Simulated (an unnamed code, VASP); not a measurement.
# Cross-check of Y2S3 (P2_1/m) between VASP and the unnamed code, part 2 of 2

Wanted: the spread between two codes on one cell, functional and k mesh. The structure shown is the end of the unnamed-code relaxation below.

VASP 6.6.1 and the unnamed code.

So far: The starting structure; the unnamed code: relaxation, LDA.

## 3. VASP: single point, LDA

Level of this step: LDA; plane waves and PAW (Y_sv, S) (VASP).

The same cell, functional (in two slightly different forms), mesh and smearing now go to VASP, with its own data sets.

Lines of VASP's logs that name or quote its potential files are left out.

Input file INCAR:

```
SYSTEM = Y2S3
PREC = Accurate
ENCUT = 500
EDIFF = 1E-06
NELM = 120
ISMEAR = -1
SIGMA = 0.01
LREAL = .FALSE.
ALGO = Normal
GGA = PW92
NBANDS = 144
LASPH = .TRUE.
LORBIT = 11
LWAVE = .FALSE.
LCHARG = .FALSE.
ISIF = 2
GGA_COMPAT = .FALSE.
EFERMI = MIDGAP
KPAR = 4
```

Input file POSCAR:

```
Y2S3
1.0
   10.0107071670      0.0000000000      0.0007565932
    0.0000000000      3.9451442479      0.0000000000
   -2.6040258503      0.0000000000     17.0396366141
Y S
12 18
Direct
    0.1896047719      0.7500000000      0.0216744622
    0.8103952281      0.2500000000      0.9783255378
    0.1245856616      0.7500000000      0.4303443524
    0.8754143384      0.2500000000      0.5696556476
    0.8308313766      0.7500000000      0.7803443223
    0.1691686234      0.2500000000      0.2196556777
    0.1882374265      0.7500000000      0.7205411079
    0.8117625735      0.2500000000      0.2794588921
    0.4841243699      0.7500000000      0.3973820701
    0.5158756301      0.2500000000      0.6026179299
    0.5500008049      0.7500000000      0.1152034240
    0.4499991951      0.2500000000      0.8847965760
    0.0536119595      0.7500000000      0.5750714360
    0.9463880405      0.2500000000      0.4249285640
    0.2656311035      0.7500000000      0.8741721555
    0.7343688965      0.2500000000      0.1258278445
    0.6142079111      0.7500000000      0.9656390431
    0.3857920889      0.2500000000      0.0343609569
    0.6357213788      0.7500000000      0.2801188939
    0.3642786212      0.2500000000      0.7198811061
    0.0059564635      0.7500000000      0.2679553601
    0.9940435365      0.2500000000      0.7320446399
    0.7124757222      0.7500000000      0.6288869168
    0.2875242778      0.2500000000      0.3711130832
    0.9530094806      0.7500000000      0.9237567793
    0.0469905194      0.2500000000      0.0762432207
    0.3209987397      0.7500000000      0.1840251448
    0.6790012603      0.2500000000      0.8159748552
    0.3675093222      0.7500000000      0.5328380078
    0.6324906778      0.2500000000      0.4671619922
```

Input file KPOINTS:

```
Automatic mesh
0
Gamma
3 7 2
0 0 0
```

The projector-augmented-wave data sets are Y_sv and S (LDA family, release 64).

Command:

```console
$ mpirun -np 4 vasp_std
```

Numbers of over 12 decimals in the logs are rounded to 6 here.

Output:

```text
[banner, memory and clock lines left out]
running    4 mpi-ranks, on    1 nodes
 distrk:  each k-point on    1 cores,    4 groups
 distr:  one band on    1 cores,    1 groups

 POSCAR found type information on POSCAR Y S
 POSCAR found :  2 types and      30 ions
|                                                                             |
|               ----> ADVICE to this user running VASP <----                  |
|                                                                             |
|     You have a (more or less) 'large supercell' and for larger cells it     |
|     might be more efficient to use real-space projection operators.         |
|     Therefore, try LREAL= Auto in the INCAR file.                           |
|     Mind: For very accurate calculation, you might also keep the            |
|     reciprocal projection scheme (i.e. LREAL=.FALSE.).                      |
|                                                                             |

|                                                                             |
|               ----> ADVICE to this user running VASP <----                  |
|                                                                             |
|     You enforced a specific xc type in the INCAR file but a different       |
|     [... a line on the potential file left out ...]
|     I HOPE YOU KNOW WHAT YOU ARE DOING!                                     |
|                                                                             |

 LDA part: xc-table for (Slater(with rela. corr.)+PW92), standard interpolation
 POSCAR, INCAR and KPOINTS ok, starting setup
 FFT: planning ... GRIDC
 FFT: planning ... GRID_SOFT
 FFT: planning ... GRID
 WAVECAR not read
 entering main loop
       N       E                     dE             d eps       ncg     rms          rms(c)
DAV:   1     0.167330590982E+04    0.16733E+04   -0.11024E+05  4608   0.152E+03
DAV:   2    -0.531891239067E+02   -0.17265E+04   -0.16491E+04  5456   0.381E+02
DAV:   3    -0.233049939768E+03   -0.17986E+03   -0.17792E+03  5928   0.945E+01
DAV:   4    -0.249149268033E+03   -0.16099E+02   -0.16070E+02  7736   0.240E+01
DAV:   5    -0.250173122193E+03   -0.10239E+01   -0.10236E+01  6888   0.581E+00    0.105E+02
DAV:   6    -0.233458534408E+03    0.16715E+02   -0.46932E+01  5416   0.129E+01    0.814E+01
DAV:   7    -0.234727260565E+03   -0.12687E+01   -0.41512E+01  6248   0.115E+01    0.135E+01
DAV:   8    -0.232584361566E+03    0.21429E+01   -0.23362E+01  4880   0.850E+00    0.499E+00
DAV:   9    -0.232533047952E+03    0.51314E-01   -0.13057E+00  5536   0.240E+00    0.252E+00
DAV:  10    -0.232535562820E+03   -0.25149E-02   -0.10099E-01  6128   0.633E-01    0.155E+00
DAV:  11    -0.232531087059E+03    0.44758E-02   -0.30074E-02  5608   0.382E-01    0.262E-01
DAV:  12    -0.232531215255E+03   -0.12820E-03   -0.25462E-03  6648   0.105E-01    0.128E-01
DAV:  13    -0.232531185662E+03    0.29594E-04   -0.25328E-04  6400   0.306E-02    0.369E-02
DAV:  14    -0.232531187743E+03   -0.20812E-05   -0.48443E-05  6136   0.146E-02    0.262E-02
DAV:  15    -0.232531186884E+03    0.85887E-06   -0.10339E-05  5512   0.583E-03    0.963E-03
DAV:  16    -0.232531187078E+03   -0.19420E-06   -0.14693E-06  3312   0.283E-03
   1 F= -.23253119E+03 E0= -.23253119E+03  d E =0.000000E+00
```

OUTCAR, selected parts (step 3):

```text
ion  position               nearest neighbor table
   1  0.190  0.750  0.022-  26 2.69  26 2.69  25 2.69  15 2.76  18 2.77  18 2.77  27 2.91  11 3.72
                             6 3.97   6 3.97   2 4.24   2 4.24  12 4.26  12 4.26
   2  0.810  0.250  0.978-  25 2.69  25 2.69  26 2.69  16 2.76  17 2.77  17 2.77  28 2.91  12 3.72
                             5 3.97   5 3.97   1 4.24   1 4.24  11 4.26  11 4.26
   3  0.125  0.750  0.430-  14 2.65  14 2.65  13 2.70  29 2.78  24 2.85  24 2.85  21 2.87   9 3.73
                             4 4.21   4 4.21   6 4.22   6 4.22   8 4.24   8 4.24
   4  0.875  0.250  0.570-  13 2.65  13 2.65  14 2.70  30 2.78  23 2.85  23 2.85  22 2.87  10 3.73
                             3 4.21   3 4.21   5 4.22   5 4.22   7 4.24   7 4.24
   5  0.831  0.750  0.780-  25 2.59  28 2.62  28 2.62  23 2.70  22 2.77  22 2.77   7 3.87   2 3.97
                             2 3.97   4 4.22   4 4.22
   6  0.169  0.250  0.220-  26 2.59  27 2.62  27 2.62  24 2.70  21 2.77  21 2.77   8 3.87   1 3.97
                             1 3.97   3 4.22   3 4.22
   7  0.188  0.750  0.721-  15 2.64  20 2.65  20 2.65  13 2.66  22 2.80  22 2.80   5 3.87  12 4.07
                            12 4.07   4 4.24   4 4.24
   8  0.812  0.250  0.279-  16 2.64  19 2.65  19 2.65  14 2.66  21 2.80  21 2.80   6 3.87  11 4.07
                            11 4.07   3 4.24   3 4.24
   9  0.484  0.750  0.397-  30 2.65  30 2.65  19 2.70  29 2.76  24 2.77  24 2.77   3 3.73  10 4.02
                            10 4.02
  10  0.516  0.250  0.603-  29 2.65  29 2.65  20 2.70  30 2.76  23 2.77  23 2.77   4 3.73   9 4.02
                             9 4.02
  11  0.550  0.750  0.115-  16 2.69  16 2.69  27 2.74  17 2.75  18 2.80  18 2.80  19 2.84   1 3.72
                             8 4.07   8 4.07   2 4.26   2 4.26
  12  0.450  0.250  0.885-  15 2.69  15 2.69  28 2.74  18 2.75  17 2.80  17 2.80  20 2.84   2 3.72
                             7 4.07   7 4.07   1 4.26   1 4.26
  13  0.054  0.750  0.575-   4 2.65   4 2.65   7 2.66   3 2.70
  14  0.946  0.250  0.425-   3 2.65   3 2.65   8 2.66   4 2.70
  15  0.266  0.750  0.874-   7 2.64  12 2.69  12 2.69   1 2.76
  16  0.734  0.250  0.126-   8 2.64  11 2.69  11 2.69   2 2.76
  17  0.614  0.750  0.966-  11 2.75   2 2.77   2 2.77  12 2.80  12 2.80
  18  0.386  0.250  0.034-  12 2.75   1 2.77   1 2.77  11 2.80  11 2.80
  19  0.636  0.750  0.280-   8 2.65   8 2.65   9 2.70  11 2.84
  20  0.364  0.250  0.720-   7 2.65   7 2.65  10 2.70  12 2.84
  21  0.006  0.750  0.268-   6 2.77   6 2.77   8 2.80   8 2.80   3 2.87
  22  0.994  0.250  0.732-   5 2.77   5 2.77   7 2.80   7 2.80   4 2.87
  23  0.712  0.750  0.629-   5 2.70  10 2.77  10 2.77   4 2.85   4 2.85
  24  0.288  0.250  0.371-   6 2.70   9 2.77   9 2.77   3 2.85   3 2.85
  25  0.953  0.750  0.924-   5 2.59   2 2.69   2 2.69   1 2.69
  26  0.047  0.250  0.076-   6 2.59   1 2.69   1 2.69   2 2.69
  27  0.321  0.750  0.184-   6 2.62   6 2.62  11 2.74   1 2.91
  28  0.679  0.250  0.816-   5 2.62   5 2.62  12 2.74   2 2.91
  29  0.368  0.750  0.533-  10 2.65  10 2.65   9 2.76   3 2.78
  30  0.632  0.250  0.467-   9 2.65   9 2.65  10 2.76   4 2.78

  LATTYP: Found a simple monoclinic cell.
 ALAT       =    10.0107071956
 B/A-ratio  =     0.3940924623
 C/A-ratio  =     1.7219027292
 COS(beta)  =    -0.1509930932

 Subroutine GETGRP returns: Found  4 space group operations
 (whereof  2 operations were pure point group operations)

The static configuration has the point symmetry S_2 .
 The point group associated with its full space group is C_2h.

 Found     16 irreducible k-points:

   k-points           NKPTS =     16   k-points in BZ     NKDIM =     16   number of bands    NBANDS=    144

   dimension x,y,z NGX =    80 NGY =   30 NGZ =  126
   dimension x,y,z NGXF=   160 NGYF=   60 NGZF=  252

   ENCUT  =  500.0 eV  36.75 Ry    6.06 a.u.  18.25  7.19 31.43*2*pi/ulx,y,z

   NELECT =     240.0000    total number of electrons

 k-points in reciprocal lattice and weights: Automatic mesh
   0.00000000  0.00000000  0.00000000       0.024
   0.33333333  0.00000000  0.00000000       0.048
   0.00000000  0.14285714  0.00000000       0.048
   0.33333333  0.14285714  0.00000000       0.095
   0.00000000  0.28571429  0.00000000       0.048
   0.33333333  0.28571429  0.00000000       0.095
   0.00000000  0.42857143  0.00000000       0.048
   0.33333333  0.42857143  0.00000000       0.095
   0.00000000  0.00000000  0.50000000       0.024
[...]
0.00000000  0.42857143  0.50000000       0.048
   0.33333333  0.42857143  0.50000000       0.095

 average (electrostatic) potential at core
       1 -35.8430       2 -35.8430       3 -36.2032       4 -36.2032       5 -35.9004
       6 -35.9004       7 -36.1596       8 -36.1596       9 -36.3887      10 -36.3887
      11 -35.9309      12 -35.9309      13 -87.0535      14 -87.0535      15 -86.8855
      16 -86.8855      17 -86.9837      18 -86.9837      19 -87.1226      20 -87.1226
      21 -87.3448      22 -87.3448      23 -87.4586      24 -87.4586      25 -86.8354
      26 -86.8354      27 -86.9531      28 -86.9531      29 -87.1120      30 -87.1120

 E-fermi :   4.2158

 k-point     1 :       0.0000    0.0000    0.0000
  band No.  band energies     occupation
    ...
    116       3.0653      2.00000
    117       3.0867      2.00000
    118       3.1416      2.00000
    119       3.4012      2.00000
    120       3.6180      2.00000
    121       4.8135      0.00000
    122       5.0553      0.00000
    123       5.1980      0.00000
    124       5.3061      0.00000
    125       5.6515      0.00000
    ...

 k-point     2 :       0.3333    0.0000    0.0000
  band No.  band energies     occupation
    ...
    116       2.9841      2.00000
    117       3.0722      2.00000
    118       3.0782      2.00000
    119       3.1730      2.00000
    120       3.5017      2.00000
    121       5.0002      0.00000
    122       5.0954      0.00000
    123       5.3240      0.00000
    124       5.6067      0.00000
    125       5.7208      0.00000
    ...

 k-point     3 :       0.0000    0.1429    0.0000
  band No.  band energies     occupation
    ...
    116       3.0619      2.00000
    117       3.0939      2.00000
    118       3.0970      2.00000
    119       3.2252      2.00000
    120       3.4610      2.00000
    121       5.2543      0.00000
    122       5.5029      0.00000
    123       5.5364      0.00000
    124       5.6788      0.00000
    125       5.9332      0.00000
    ...

  Total       -0.2018685     -0.2769892     -0.1911991      0.0000000      0.0000000     -0.0184458
  in kB       -0.4806026     -0.6594479     -0.4552012      0.0000000      0.0000000     -0.0439152
  external PRESSURE =      -0.5317506 kB  Pullay stress =       0.0000000 kB

  energy-cutoff  :      500.00
  volume of cell :      672.97
      direct lattice vectors                 reciprocal lattice vectors
    10.010707167  0.000000000  0.000756593     0.099891889  0.000000000  0.015265646
     0.000000000  3.945144248  0.000000000     0.000000000  0.253476156  0.000000000
    -2.604025850  0.000000000 17.039636614    -0.000004435  0.000000000  0.058686020

 POSITION                                       TOTAL-FORCE (eV/Angst)
 -----------------------------------------------------------------------------------
      1.84164      2.95886      0.36947         0.000810      0.000000      0.001780
      5.56504      0.98629     16.67092        -0.000810      0.000000     -0.001780
      0.12656      2.95886      7.33301         0.001082     -0.000000     -0.001121
      7.28012      0.98629      9.70739        -0.001082      0.000000      0.001121
      6.28517      2.95886     13.29741         0.000142      0.000000     -0.000013
      1.12151      0.98629      3.74298        -0.000142     -0.000000      0.000013
      0.00808      2.95886     12.27790        -0.002601      0.000000      0.002163
      7.39860      0.98629      4.76249         0.002601      0.000000     -0.002163
      3.81163      2.95886      6.77161        -0.003752     -0.000000      0.000051
      3.59505      0.98629     10.26878         0.003752      0.000000     -0.000051
      5.20590      2.95886      1.96344        -0.000418     -0.000000     -0.002374
      2.20078      0.98629     15.07695         0.000418      0.000000      0.002374
     -0.96081      2.95886      9.79905         0.002440      0.000000      0.000496
      8.36749      0.98629      7.24134        -0.002440      0.000000     -0.000496
      0.38279      2.95886     14.89578        -0.002592     -0.000000      0.001851
      7.02389      0.98629      2.14462         0.002592      0.000000     -0.001851
      3.63411      2.95886     16.45460         0.000239      0.000000      0.000151
      3.77257      0.98629      0.58579        -0.000239      0.000000     -0.000151
      5.63458      2.95886      4.77361        -0.000535      0.000000      0.005342
      1.77210      0.98629     12.26679         0.000535      0.000000     -0.005342
     -0.63813      2.95886      4.56587        -0.000577     -0.000000     -0.000776
      8.04482      0.98629     12.47453         0.000577      0.000000      0.000776
      5.49475      2.95886     10.71654         0.001098      0.000000     -0.001250
      1.91193      0.98629      6.32385        -0.001098      0.000000      0.001250
      7.13481      2.95886     15.74120         0.001481      0.000000     -0.000484
      0.27187      0.98629      1.29919        -0.001481     -0.000000      0.000484
      2.73422      2.95886      3.13596        -0.000941      0.000000     -0.001943
      4.67246      0.98629     13.90443         0.000941      0.000000      0.001943
      2.29150      2.95886      9.07964        -0.002593      0.000000      0.001484
      5.11518      0.98629      7.96075         0.002593      0.000000     -0.001484
 -----------------------------------------------------------------------------------
    total drift:                               -0.000000     -0.000000      0.000000

  FREE ENERGIE OF THE ION-ELECTRON SYSTEM (eV)
  ---------------------------------------------------
  free  energy   TOTEN  =      -232.5311870785 eV

  energy  without entropy=     -232.5311870785  energy(sigma->0) =     -232.53118708

 total charge
# of ion       s       p       d       f       tot
--------------------------------------------------
    1        2.179   6.403   0.996   0.074   9.652
    2        2.179   6.403   0.996   0.074   9.652
    3        2.179   6.394   0.985   0.074   9.632
    4        2.179   6.394   0.985   0.074   9.632
    5        2.200   6.470   1.010   0.082   9.763
    6        2.200   6.470   1.010   0.082   9.763
    7        2.194   6.433   0.966   0.077   9.671
    8        2.194   6.433   0.966   0.077   9.671
    9        2.187   6.405   0.950   0.072   9.614
   10        2.187   6.405   0.950   0.072   9.614
   11        2.179   6.399   0.978   0.073   9.630
   12        2.179   6.399   0.978   0.073   9.630
   13        1.326   2.490   0.000   0.000   3.816
   14        1.326   2.490   0.000   0.000   3.816
   15        1.325   2.470   0.000   0.000   3.796
   16        1.325   2.470   0.000   0.000   3.796
   17        1.321   2.470   0.000   0.000   3.791
   18        1.321   2.470   0.000   0.000   3.791
   19        1.324   2.474   0.000   0.000   3.797
   20        1.324   2.474   0.000   0.000   3.797
   21        1.319   2.460   0.000   0.000   3.779
   22        1.319   2.460   0.000   0.000   3.779
   23        1.319   2.474   0.000   0.000   3.793
   24        1.319   2.474   0.000   0.000   3.793
   25        1.327   2.486   0.000   0.000   3.813
   26        1.327   2.486   0.000   0.000   3.813
   27        1.327   2.465   0.000   0.000   3.792
   28        1.327   2.465   0.000   0.000   3.792
   29        1.326   2.464   0.000   0.000   3.790
   30        1.326   2.464   0.000   0.000   3.790
--------------------------------------------------
tot         50.064 121.513  11.773   0.907 184.257

[... 3 further parts left out ...]
```

The run ends at a pressure of -0.05 GPa, with forces up to 0.0054 eV/Å.

## 4. Comparison

Known differences besides the potentials themselves: the cutoff is 420 eV in the unnamed code and 500 eV in VASP; VASP's log shows a relativistic correction to its local exchange, the unnamed code's none; the unnamed code's pressure holds a Pulay correction, VASP's none. Total energies have different zeros and are not compared.

The two programs side by side:

```tsv
quantity	unnamed code	VASP	difference
pressure (GPa)	0.00	-0.05	+0.05
gap on the k mesh (eV)	1.200	1.196	+0.004
```

The largest component of a force difference here is 3 meV/Å. A gap on the mesh is an upper bound, since the band edges may lie between its points.

## 5. What came out

```yaml
difference_in_gap_on_the_k_mesh_single_point_lda: 0.0040 eV
```

The difference in gap on the k mesh is 0.0040 eV (single point, LDA), within the 0.08 eV picked in this series as the mark of a large difference. Such differences can come from data sets, numerical settings and the points named under the comparisons, not from the functional's error against experiment.

[Lines on the potential files, build, host, timing and source positions are cut from VASP's logs without a mark.]

[Logs are printed without paths, hosts, clocks, repeated set-up lines and the standing remarks that a program may print on its own settings, such as how far it seeks lower states.]

[Hosts, paths, dates, database ids (printed as entryN), source tags and the programs' standing remarks are cut or masked in the printed files.]

[VASP runs that did not converge can be left out without a line of their own.]
